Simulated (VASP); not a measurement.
# CuSn (Cmcm) in VASP: notebook

CuSn is run at these levels: PBEsol+D3(BJ), LDA, BLYP+D3(BJ); tasks: single point.

Everything below comes from runs of VASP 6.6.1. Logs are shortened: lines on timing, memory, paths and dates and some standing lists are left out, and cuts for length are marked.

## Step 1: The cell of the first run

It takes space group Cmcm (No. 63, orthorhombic). Conventional cell: a = 4.022 Å, b = 7.179 Å, c = 4.864 Å, α = 90.00°, β = 90.00°, γ = 90.00°. Within 3.2 Å of Cu (site symmetry 2/m) lie 2 Cu at 2.43 Å and 6 Sn at 2.65 Å. Within 3.5 Å of Sn (site symmetry m2m) lie 6 Cu at 2.65 Å and 6 Sn at 3.35 to 3.46 Å.

## Step 2: Single point, PBEsol+D3(BJ)

INCAR

```
SYSTEM = CuSn
  PREC = Accurate
  ENCUT = 520
  EDIFF = 1E-6
  ISMEAR = -1
  SIGMA = 0.1
  LREAL = .FALSE.
  LASPH = .TRUE.
  NELM = 80
  ALGO = Normal
  ISIF = 2
  LWAVE = .FALSE.
  LCHARG = .FALSE.
  GGA = PS
  IVDW = 12
  NBANDS = 33
  ISYM = 0
```

KPOINTS

```
Automatic mesh
0
Gamma
  4 4 3
  0.5 0.5 0
```

POSCAR

```
CuSn
1.0
    4.1139569730     -0.0530198113      0.0000000000
   -2.1028949900      3.5362813430      0.0000000000
    0.0000000000      0.0000000000      4.8635010743
Cu Sn
2 2
Direct
    0.0000000000      0.0000000000      0.0000000000
    0.0000000000      0.0000000000      0.5000000000
    0.3280953714      0.6719046286      0.2500000000
    0.6719046286      0.3280953714      0.7500000000
```

Potentials or basis: VASP PAW PBE potentials, release 64 (Cu, Sn_d).

The run is started by

```bash
cat potpaw_PBE.64/Cu/POTCAR potpaw_PBE.64/Sn_d/POTCAR > POTCAR
mpirun -np 1 vasp_std > vasp.out
```

OUTCAR:

```text
SYSTEM = CuSn
   PREC = Accurate
   ENCUT = 520
   EDIFF = 1E-6
   ISMEAR = -1
   LREAL = .FALSE.
   LASPH = .TRUE.
   NELM = 80
   ISIF = 2
   GGA = PS
   IVDW = 12
   ISYM = 0
 IVDW          = 12

 ion  position               nearest neighbor table
   1  0.000  0.000  0.000-   2 2.43   2 2.43   4 2.65   3 2.65   3 2.65   4 2.65   4 2.65   3 2.65

   2  0.000  0.000  0.500-   1 2.43   1 2.43   4 2.65   3 2.65   3 2.65   4 2.65   4 2.65   3 2.65

   3  0.328  0.672  0.250-   1 2.65   2 2.65   1 2.65   2 2.65   1 2.65   2 2.65   4 3.35   4 3.35
                             4 3.35   4 3.35   4 3.46   4 3.46
   4  0.672  0.328  0.750-   1 2.65   2 2.65   1 2.65   2 2.65   1 2.65   2 2.65   3 3.35   3 3.35
                             3 3.35   3 3.35   3 3.46   3 3.46

IMPORTANT INFORMATION: All symmetrisations will be switched off!
NOSYMM: (Re-)initialisation of all symmetry stuff for point group C_1.

----------------------------------------------------------------------------------------

                                     Primitive cell

  volume of cell :      70.2125

  direct lattice vectors                    reciprocal lattice vectors
     4.113956973 -0.053019811  0.000000000     0.244952265  0.145664001  0.000000000
    -2.102894990  3.536281343  0.000000000     0.003672593  0.284966885  0.000000000
     0.000000000  0.000000000  4.863501074     0.000000000  0.000000000  0.205613196

  length of vectors
     4.114298613  4.114298613  4.863501074     0.284990550  0.284990550  0.205613196

  position of ions in fractional coordinates (direct lattice)
     0.000000000  0.000000000  0.000000000
     0.000000000  0.000000000  0.500000000
     0.328095371  0.671904629  0.250000000
     0.671904629  0.328095371  0.750000000

  ion indices of the primitive-cell ions
   primitive index   ion index
                 1           1
                 2           2
                 3           3
                 4           4

----------------------------------------------------------------------------------------

 KPOINTS: Automatic mesh

Automatic generation of k-mesh.
 Grid dimensions read from file:
 generate k-points for:    4    4    3

 Generating k-lattice:

  Cartesian coordinates                     Fractional coordinates (reciprocal lattice)
     0.061238066  0.036416000  0.000000000     0.250000000  0.000000000  0.000000000
     0.000918148  0.071241721  0.000000000     0.000000000  0.250000000  0.000000000
     0.000000000  0.000000000  0.068537732     0.000000000  0.000000000  0.333333333

  Length of vectors
     0.071247637  0.071247637  0.068537732

  Shift w.r.t. Gamma in fractional coordinates (k-lattice)
     0.500000000  0.500000000  0.000000000

 Subroutine IBZKPT returns following result:
 ===========================================

 Found     24 irreducible k-points:

 Following reciprocal coordinates:
            Coordinates               Weight
  0.125000  0.125000  0.000000      2.000000
  0.375000  0.125000  0.000000      2.000000
  0.125000  0.375000  0.000000      2.000000
 -0.375000  0.125000  0.000000      2.000000
  0.125000 -0.375000  0.000000      2.000000
 -0.125000  0.125000  0.000000      2.000000
[... 16 lines left out ...]
 -0.375000  0.375000  0.333333      2.000000
  0.375000 -0.375000  0.333333      2.000000
   k-points           NKPTS =     24   k-points in BZ     NKDIM =     24   number of bands    NBANDS=     33
   number of dos      NEDOS =    301   number of ions     NIONS =      4
   total plane-waves  NPLWV =  36864
   dimension x,y,z NGX =    32 NGY =   32 NGZ =   36
   dimension x,y,z NGXF=    64 NGYF=   64 NGZF=   72
   ions per type =               2   2
   NGX,Y,Z   is equivalent  to a cutoff of  12.93, 12.93, 12.31 a.u.
   NGXF,Y,Z  is equivalent  to a cutoff of  25.86, 25.86, 24.61 a.u.
 SYSTEM =  CuSn
   PREC   = accura    normal or accurate (medium, high low for compatibility)
   ISTART =      0    job   : 0-new  1-cont  2-samecut
   ICHARG =      2    charge: 1-file 2-atom 10-const
   ISPIN  =      1    spin polarized calculation?
   LNONCOLLINEAR =      F non collinear calculations
   LSORBIT =      F    spin-orbit coupling
   LASPH  =      T    aspherical Exc in radial PAW
   ENCUT  =  520.0 eV  38.22 Ry    6.18 a.u.   7.65  7.65  9.04*2*pi/ulx,y,z
   NELM   =     80;   NELMIN=  2; NELMDL= -5     # of ELM steps
   EDIFF  = 0.1E-05   stopping-criterion for ELM
   LREAL  =      F    real-space projection
   EDIFFG = 0.1E-04   stopping-criterion for IOM
   NSW    =      0    number of steps for IOM
   IBRION =     -1    ionic relax: 0-MD 1-quasi-New 2-CG
   NFREE  =      0    steps in history (QN), initial steepest desc. (CG)
   ISIF   =      2    stress and relaxation
   ISYM   =      0    0-nonsym 1-usesym 2-fastsym
   POTIM  = 0.5000    time-step for ionic-motion
   TEBEG  =    0.0;   TEEND  =   0.0 temperature during run
   PSTRESS=    0.0 pullay stress
   NELECT =      50.0000    total number of electrons
   NUPDOWN=      -1.0000    fix difference up-down
   EMIN   =  10.00;   EMAX   =-10.00  energy-range for DOS
   EFERMI =   0.00;   METHOD = LEGACY
   ISMEAR =    -1;   SIGMA  =   0.10  broadening in eV -4-tet -1-fermi 0-gaus
   EFERMI_NEDOS =   21; number of points for ismear=-14 and -15
   IALGO  =     38    algorithm
   IMIX   =      4    mixing-type and parameters
     AMIX     =   0.40;   BMIX     =  1.00
     AMIX_MAG =   1.60;   BMIX_MAG =  1.00
  volume/ion in A,a.u.               =      17.55       118.45
  Fermi-wavevector in a.u.,A,eV,Ry     =   1.461930  2.762648 29.078924  2.137241
  Thomas-Fermi vector in A             =   2.578204
   LORBIT       =      0    0 simple, 1 ext, 2 COOP (PROOUT), +10 PAW based schemes
   GGA     = PS    functional components
   LHFCALC =     F    Hartree Fock is set to
   AEXX    =    0.0000 exact exchange contribution
   IVDW    =    12    specifies the selected vdW correction
   LEPSILON=     F    determine dielectric tensor
   LRPA    =     F    only Hartree local field effects (RPA)
 non-spin polarized calculation
  energy-cutoff  :      520.00
  volume of cell :       70.21
 maximum number of plane-waves:      1910
   NGX = 15   NGY = 15   NGZ = 19

 number of electron      50.0000010 magnetization

 Free energy of the ion-electron system (eV)
  ---------------------------------------------------
  ext. energy  EPLUGINS =         0.00000000
  ---------------------------------------------------
  free energy    TOTEN  =       -17.32980228 eV

  energy without entropy =      -17.27121195  energy(sigma->0) =      -17.30050712

 E-fermi :   9.1751     XC(G=0): -11.7371

 val. band max:        9.1259121096   @ k =  -0.3750  -0.1250   0.3333
 cond. band min:       9.2286169356   @ k =   0.1250   0.3750   0.0000
 fundamental gap:      0.1027048260
 Fermi energy:         9.1751455162

 k-point     1 :       0.1250    0.1250    0.0000
  band No.  band energies     occupation
      1     -12.3586      2.00000
      2     -12.3582      2.00000
      3     -12.3195      2.00000
      4     -12.2932      2.00000
      5     -12.2564      2.00000
      6     -12.2439      2.00000
[... 25 lines left out ...]
     32      16.1903      0.00000
     33      16.9248      0.00000

 k-point     2 :       0.3750    0.1250    0.0000
  band No.  band energies     occupation
      1     -12.3854      2.00000
      2     -12.3414      2.00000
      3     -12.3292      2.00000
      4     -12.2875      2.00000
      5     -12.2509      2.00000
      6     -12.2473      2.00000
[... 25 lines left out ...]
     32      17.2024      0.00000
     33      17.4825      0.00000

 k-point     3 :       0.1250    0.3750    0.0000
  band No.  band energies     occupation
      1     -12.3854      2.00000
      2     -12.3414      2.00000
      3     -12.3292      2.00000
      4     -12.2875      2.00000
      5     -12.2509      2.00000
      6     -12.2473      2.00000
[... 25 lines left out ...]
     32      17.2024      0.00000
     33      17.4825      0.00000

 k-point     4 :      -0.3750    0.1250    0.0000
  band No.  band energies     occupation
      1     -12.3823      2.00000
      2     -12.3344      2.00000
      3     -12.3213      2.00000
      4     -12.2923      2.00000
      5     -12.2576      2.00000
      6     -12.2501      2.00000
[... 25 lines left out ...]
     32      17.0420      0.00000
     33      17.4505      0.00000

 k-point     5 :       0.1250   -0.3750    0.0000
  band No.  band energies     occupation
      1     -12.3823      2.00000
      2     -12.3344      2.00000
      3     -12.3213      2.00000
      4     -12.2923      2.00000
      5     -12.2576      2.00000
      6     -12.2501      2.00000
[... 604 lines left out ...]
 k-point    22 :      -0.3750   -0.3750    0.3333
  band No.  band energies     occupation
      1     -12.3512      2.00000
      2     -12.3199      2.00000
      3     -12.3180      2.00000
      4     -12.2755      2.00000
      5     -12.2611      2.00000
      6     -12.2592      2.00000
[... 25 lines left out ...]
     32      17.5405      0.00000
     33      18.2009      0.00000

 k-point    23 :      -0.3750    0.3750    0.3333
  band No.  band energies     occupation
      1     -12.3449      2.00000
      2     -12.3394      2.00000
      3     -12.3097      2.00000
      4     -12.2954      2.00000
      5     -12.2767      2.00000
      6     -12.2536      2.00000
[... 25 lines left out ...]
     32      18.3167      0.00000
     33      19.0147      0.00000

 k-point    24 :       0.3750   -0.3750    0.3333
  band No.  band energies     occupation
      1     -12.3449      2.00000
      2     -12.3394      2.00000
      3     -12.3097      2.00000
      4     -12.2954      2.00000
      5     -12.2767      2.00000
      6     -12.2536      2.00000
[... 25 lines left out ...]
     32      18.3167      0.00000
     33      19.0147      0.00000

------------------------ aborting loop because EDIFF is reached ----------------------------------------

 Edisp (eV)   -1.87641

 E8    (eV) :    -1.2815

  FORCE on cell =-STRESS in cart. coord.  units (eV):
  Direction    XX          YY          ZZ          XY          YZ          ZX
  --------------------------------------------------------------------------------------
  -------------------------------------------------------------------------------------
  Total       0.09590     0.08985     0.12075    -0.00520    -0.00000     0.00001
  in kB       2.18838     2.05031     2.75541    -0.11869    -0.00003     0.00017
  external pressure =        2.33 kB  Pullay stress =        0.00 kB

 VOLUME and BASIS-vectors are now :
 -----------------------------------------------------------------------------
  energy-cutoff  :      520.00
  volume of cell :       70.21
      direct lattice vectors                 reciprocal lattice vectors
     4.113956973 -0.053019811  0.000000000     0.244952265  0.145664001  0.000000000
    -2.102894990  3.536281343  0.000000000     0.003672593  0.284966885  0.000000000
     0.000000000  0.000000000  4.863501074     0.000000000  0.000000000  0.205613196

 POSITION                                       TOTAL-FORCE (eV/Angst)
 -----------------------------------------------------------------------------------
      0.00000      0.00000      0.00000         0.000004      0.000000      0.000002
      0.00000      0.00000      2.43175         0.000006      0.000001      0.000008
     -0.06317      2.35865      1.21588         0.001406     -0.000813     -0.000055
      2.07424      1.12461      3.64763        -0.001416      0.000812      0.000045
 -----------------------------------------------------------------------------------
    total drift:                               -0.000009     -0.000009     -0.000016

  FREE ENERGIE OF THE ION-ELECTRON SYSTEM (eV)
  ---------------------------------------------------
  free  energy   TOTEN  =       -19.2062167593 eV

  energy  without entropy=      -19.1476264270  energy(sigma->0) =      -19.17692159
```

It took 34 s on 1 thread of Intel Xeon 6975P-C (Granite Rapids), shared host; peak memory 0.21 GiB.

What came out:

```yaml
Free_energy: -19.2062 eV
Pressure: 0.2 GPa
Band_gap_on_the_k_mesh: zero (bands 25 and 26 overlap by 2.53 eV)
Dispersion_energy_per_atom: -0.469 eV
```

Levels at points of the mesh, in eV from the Fermi level:
```tsv
k point	band 22	band 23	band 24	band 25	band 26	band 27	band 28	band 29
(0.12, 0.12, 0.00)	-3.03	-1.96	-1.51	-1.45	1.92	2.69	4.05	5.17
```

Caveat: the k points lie up to 0.45 Å⁻¹ apart, too coarse for converged energies and pressures of a metal; the PAW data sets were made with another functional, which shifts forces and pressure a little; spin-orbit coupling is left out, which moves the levels of the heavy elements.

(Continued in part 2 of 2.)

The gap in the log of VASP goes by the Fermi energy; the results here count the filled bands.